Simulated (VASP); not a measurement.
# CuBiSeO: what each functional gives for the gap, part 3 of 3

How does the band gap of CuBiSeO depend on the functional? The starting structure is a cell with measured lattice constants from the literature and the atomic positions of a computed structure of the Materials Project. Cell and atoms stay as given. Meshes and data sets differ where the inputs say so.

VASP 6.6.1.

Results so far: LDA 0.140 eV; PBE 0.257 eV; r2SCAN 0.533 eV; TB-mBJ 0.775 eV; LDA+U (Cu d 7 eV) 0.620 eV; r2SCAN+U (Cu d 3.5 eV) 0.811 eV; LDA + spin-orbit coupling no gap.

## Step 9: Bands with r2SCAN + spin-orbit coupling

Level of this step: r2SCAN, spin-orbit coupling; plane waves and PAW (Bi_d, Se, Cu, O) (VASP).

This run uses a 6×6×2 mesh.

Contents of INCAR:

```
SYSTEM = CuBiSeO
PREC = Accurate
ENCUT = 460
EDIFF = 1E-06
NELM = 100
ISMEAR = 0
SIGMA = 0.03
LREAL = .FALSE.
ALGO = Normal
METAGGA = R2SCAN
LASPH = .TRUE.
LNONCOLLINEAR = .TRUE.
MAGMOM = 0 0 0 0 0 0 0 0 0 0 0 0 0 0 0 0 0 0 0 0 0 0 0 0
NBANDS = 94
GGA_COMPAT = .FALSE.
LSORBIT = .TRUE.
LMAXMIX = 4
LORBIT = 11
LWAVE = .FALSE.
LCHARG = .FALSE.
KPAR = 4
```

Contents of POSCAR:

```
CuBiSeO
1.0
    3.9221000000      0.0000000000      0.0000000000
    0.0000000000      3.9221000000      0.0000000000
    0.0000000000      0.0000000000      8.9133000000
Bi Se Cu O
2 2 2 2
Direct
    0.5000000000      0.0000000000      0.1398210000
    0.0000000000      0.5000000000      0.8601790000
    0.0000000000      0.5000000000      0.3271760000
    0.5000000000      0.0000000000      0.6728240000
    0.5000000000      0.5000000000      0.5000000000
    0.0000000000      0.0000000000      0.5000000000
    0.0000000000      0.0000000000      0.0000000000
    0.5000000000      0.5000000000      0.0000000000
```

Contents of KPOINTS:

```
Automatic mesh
0
Gamma
6 6 2
0 0 0
```

Contents of KPOINTS_OPT:

```
Line mode
8
Line-mode
Reciprocal
  0.00000000   0.00000000   0.00000000 GAMMA
  0.00000000   0.50000000   0.00000000 X

  0.00000000   0.50000000   0.00000000 X
  0.50000000   0.50000000   0.00000000 M

  0.50000000   0.50000000   0.00000000 M
  0.00000000   0.00000000   0.00000000 GAMMA

  0.00000000   0.00000000   0.00000000 GAMMA
  0.00000000   0.00000000   0.50000000 Z

  0.00000000   0.00000000   0.50000000 Z
  0.00000000   0.50000000   0.50000000 R

  0.00000000   0.50000000   0.50000000 R
  0.50000000   0.50000000   0.50000000 A

  0.50000000   0.50000000   0.50000000 A
  0.00000000   0.00000000   0.50000000 Z

  0.00000000   0.50000000   0.00000000 X
  0.00000000   0.50000000   0.50000000 R

  0.50000000   0.50000000   0.00000000 M
  0.50000000   0.50000000   0.50000000 A
```

PAW data sets: Bi_d, Se, Cu and O (PBE family, release 64).

Started as:

```console
$ mpirun -np 4 vasp_ncl
```

The program printed:

```text
[... set-up lines as in an earlier step ...]
 entering main loop
       N       E                     dE             d eps       ncg     rms          rms(c)
DAV:   1     0.838530271342E+03    0.83853E+03   -0.32236E+04  3774   0.196E+03
DAV:   2     0.125507913133E+02   -0.82598E+03   -0.79291E+03  3784   0.576E+02
DAV:   3    -0.182838080052E+03   -0.19539E+03   -0.18387E+03  4282   0.271E+02
DAV:   4    -0.206995890346E+03   -0.24158E+02   -0.23448E+02  5336   0.973E+01
[...]
DAV:  15    -0.186082883291E+03    0.80715E-05   -0.14494E-04  5056   0.206E-01    0.172E-02
DAV:  16    -0.186082885683E+03   -0.23917E-05   -0.43693E-05  5512   0.100E-01    0.321E-03
DAV:  17    -0.186082885038E+03    0.64465E-06   -0.45321E-06  4648   0.212E-02
   1 F= -.18608289E+03 E0= -.18608289E+03  d E =-.104751E-11  mag=     0.0000    -0.0000    -0.0000
 Start KPOINTS_OPT (optional k-point list driver)
k-point batch [1-20\72]
       N       E                     dE             ncg
DAV:   1     0.153270463106E+05   -0.17016E+05     3774
DAV:   2    -0.119582584366E+04   -0.16523E+05     3768
DAV:   3    -0.506005331474E+04   -0.38642E+04     4116
DAV:   4    -0.551465036130E+04   -0.45460E+03     5272
[...]
DAV:   9    -0.553272588265E+04   -0.72750E-04     5614
DAV:  10    -0.553272588746E+04   -0.48063E-05     4108
DAV:  11    -0.553272588790E+04   -0.44829E-06     2936
[...]
k-point batch [61-72\72]
       N       E                     dE             ncg
```

Run time: 31 min. Hardware: 4 MPI ranks of AMD EPYC 7R43, shared host.

The run was stopped at its time limit.

## Step 10: Bands with TB-mBJ + spin-orbit coupling

This run uses a 6×6×2 mesh.

INCAR, as its differences from that of step 9:

```diff
@@ -4,3 +4,3 @@
 EDIFF = 1E-06
-NELM = 100
+NELM = 150
 ISMEAR = 0
@@ -9,3 +9,3 @@
 ALGO = Normal
-METAGGA = R2SCAN
+METAGGA = MBJ
 LASPH = .TRUE.
```

POSCAR is that of step 9.

KPOINTS is that of step 9.

KPOINTS_OPT is that of step 9.

Started as:

```console
$ mpirun -np 4 vasp_ncl
```

The program printed:

```text
[... set-up lines as in an earlier step ...]
 entering main loop
       N       E                     dE             d eps       ncg     rms          rms(c)
DAV:   1     0.382730547398E+04    0.38273E+04   -0.30929E+04  3760   0.188E+03
DAV:   2     0.302361772395E+04   -0.80369E+03   -0.76971E+03  3768   0.549E+02
DAV:   3     0.283501842661E+04   -0.18860E+03   -0.17736E+03  4526   0.262E+02
DAV:   4     0.280982393858E+04   -0.25194E+02   -0.23723E+02  5672   0.976E+01
[...]
DAV:  79     0.282790983722E+04   -0.37159E-04   -0.24958E-09  1916   0.358E-04    0.156E-04
DAV:  80     0.282790979834E+04   -0.38884E-04   -0.22688E-09  1916   0.441E-04    0.105E-04
DAV:  81     0.282790979864E+04    0.30495E-06   -0.16500E-09  1916   0.282E-04
   1 F= 0.28279098E+04 E0= 0.28279098E+04  d E =-.607675E-17  mag=    -0.0000     0.0000     0.0000
 Start KPOINTS_OPT (optional k-point list driver)
k-point batch [1-20\72]
       N       E                     dE             ncg
DAV:   1     0.160884583248E+05   -0.16255E+05     3774
DAV:   2    -0.348502495571E+02   -0.16123E+05     3768
DAV:   3    -0.382225922195E+04   -0.37874E+04     4178
DAV:   4    -0.424531866184E+04   -0.42306E+03     5272
[...]
DAV:   9    -0.426450175477E+04   -0.68580E-04     5844
DAV:  10    -0.426450176133E+04   -0.65591E-05     3632
DAV:  11    -0.426450176193E+04   -0.60323E-06     2822
[...]
k-point batch [61-72\72]
       N       E                     dE             ncg
DAV:   1     0.191275414732E+05   -0.18067E+05     2256
DAV:   2     0.944558884665E+04   -0.96820E+04     2272
DAV:   3     0.726516642684E+04   -0.21804E+04     2496
DAV:   4     0.702773784414E+04   -0.23743E+03     3192
[...]
DAV:   9     0.701773023910E+04   -0.46995E-04     3408
DAV:  10     0.701773023412E+04   -0.49757E-05     2224
DAV:  11     0.701773023394E+04   -0.18303E-06     1576
```

Wall time 25 min (4 MPI ranks); peak memory 3.5 GiB; 1.7 h of CPU time.

Parts of OUTCAR (step 10):

```text
  Total     -295.1317004   -295.1317004   -293.7218268      0.0000000      0.0000000      0.0000000
  in kB    -3448.6616964  -3448.6616964  -3432.1870949      0.0000000      0.0000000      0.0000000
  external PRESSURE =   -3443.1701626 kB  Pullay stress =       0.0000000 kB

 POSITION                                       TOTAL-FORCE (eV/Angst)
 -----------------------------------------------------------------------------------
      1.96105      0.00000      1.24627         0.000000      0.000000      0.528380
      0.00000      1.96105      7.66703         0.000000      0.000000     -0.528380
      0.00000      1.96105      2.91622         0.000000      0.000000     -2.613887
      1.96105      0.00000      5.99708         0.000000     -0.000000      2.613887
      1.96105      1.96105      4.45665        -0.000000      0.000000      0.000000
      0.00000      0.00000      4.45665         0.000000      0.000000      0.000000
      0.00000      0.00000      0.00000         0.000000      0.000000      0.000000
      1.96105      1.96105      0.00000         0.000000     -0.000000      0.000000
 -----------------------------------------------------------------------------------
    total drift:                                0.000000      0.000000      0.000000

  FREE ENERGIE OF THE ION-ELECTRON SYSTEM (eV)
  ---------------------------------------------------
  free  energy   TOTEN  =      2827.9097986408 eV

  energy  without entropy=     2827.9097986408  energy(sigma->0) =     2827.90979864

 magnetization (x)
# of ion       s       p       d       tot
------------------------------------------
    1        0.000   0.000   0.000   0.000
    2        0.000   0.000   0.000   0.000
    3        0.000   0.000  -0.000  -0.000
    4        0.000   0.000   0.000   0.000
    5        0.000   0.000   0.000   0.000
    6        0.000   0.000   0.000   0.000
    7        0.000   0.000   0.000   0.000
    8        0.000   0.000   0.000   0.000
--------------------------------------------------
tot          0.000   0.000  -0.000   0.000

 magnetization (y)
# of ion       s       p       d       tot
------------------------------------------
    1        0.000   0.000   0.000   0.000
    2        0.000   0.000   0.000   0.000
    3       -0.000   0.000   0.000  -0.000
    4       -0.000  -0.000   0.000  -0.000
    5       -0.000   0.000   0.000   0.000
    6        0.000   0.000   0.000   0.000
    7       -0.000   0.000   0.000  -0.000
    8        0.000   0.000   0.000   0.000
--------------------------------------------------
tot         -0.000  -0.000   0.000   0.000

 magnetization (z)
# of ion       s       p       d       tot
------------------------------------------
    1        0.000   0.000  -0.000   0.000
    2        0.000   0.000  -0.000   0.000
    3        0.000   0.000   0.000   0.000
    4        0.000   0.000  -0.000  -0.000
    5        0.000   0.000   0.000   0.000
    6        0.000   0.000   0.000   0.000
    7        0.000   0.000   0.000   0.000
    8        0.000   0.000   0.000   0.000
--------------------------------------------------
tot          0.000   0.000   0.000   0.000

[... 2 parts as in an earlier step ...]

[... 1 further part left out ...]
[key lines of the parts left out:]
E-fermi :   7.8495
```

TB-mBJ + spin-orbit coupling gives a least gap of 0.587 eV, and a least direct gap of 0.625 eV. The least gap is -0.188 eV from that of TB-mBJ, on another mesh, which alone can move a gap by some hundredths of an eV.

## Step 11: Comparison

| level | ended | gap (eV) | least direct gap (eV) | mesh | core minutes |
| --- | --- | --- | --- | --- | --- |
| LDA | converged | 0.14 | 0.19 | 6×6×4 | 13.8 |
| PBE | converged | 0.257 | 0.312 | 6×6×4 | 13.5 |
| r2SCAN | converged | 0.533 | 0.612 | 6×6×4 | 28.6 |
| TB-mBJ | converged | 0.775 | 0.947 | 6×6×4 | 16.6 |
| LDA+U (Cu d 7 eV) | converged | 0.62 | 0.682 | 6×6×4 | 7.27 |
| r2SCAN+U (Cu d 3.5 eV) | converged | 0.811 | 0.907 | 6×6×4 | 25.7 |
| LDA + spin-orbit coupling | converged | none | - | 6×6×2 | 31.1 |
| r2SCAN + spin-orbit coupling | cut off by time | - | - | 6×6×2 | 124.0 |
| TB-mBJ + spin-orbit coupling | converged | 0.587 | 0.625 | 6×6×2 | 100.0 |

Core minutes are wall time times ranks of the run shown, on a shared host.

## Step 12: Outcome

- gap, LDA: 0.140 eV
- gap, PBE: 0.257 eV
- gap, r2SCAN: 0.533 eV
- gap, TB-mBJ: 0.775 eV
- gap, LDA+U (Cu d 7 eV): 0.620 eV
- gap, r2SCAN+U (Cu d 3.5 eV): 0.811 eV
- gap, LDA + spin-orbit coupling: no gap
- gap, TB-mBJ + spin-orbit coupling: 0.587 eV

What this shows: Without spin-orbit coupling the gap of CuBiSeO runs from 0.140 eV (LDA) to 0.811 eV (r2SCAN+U (Cu d 3.5 eV)). Spin-orbit coupling changes the TB-mBJ gap by -0.188 eV, on another mesh, which alone can move a gap by some hundredths of an eV. Where a semilocal level gives no gap or a very small one, its bands may be inverted, and differences from it then say little. LASPH is on in some of these runs and off in others, which adds a little to the differences. These are gaps between Kohn-Sham or generalised Kohn-Sham levels of a static lattice, without excitons or temperature. No result to use came from r2SCAN + spin-orbit coupling. Further runs on this material are not shown.

[Lines on the potential files, build, host, timing and source positions are cut from VASP's logs without a mark.]

[Logs are printed without paths, hosts, clocks, repeated set-up lines and the standing remarks that a program may print on its own settings, such as how far it seeks lower states.]

[Hosts, paths, dates, database ids (printed as entryN), source tags and the programs' standing remarks are cut or masked in the printed files.]
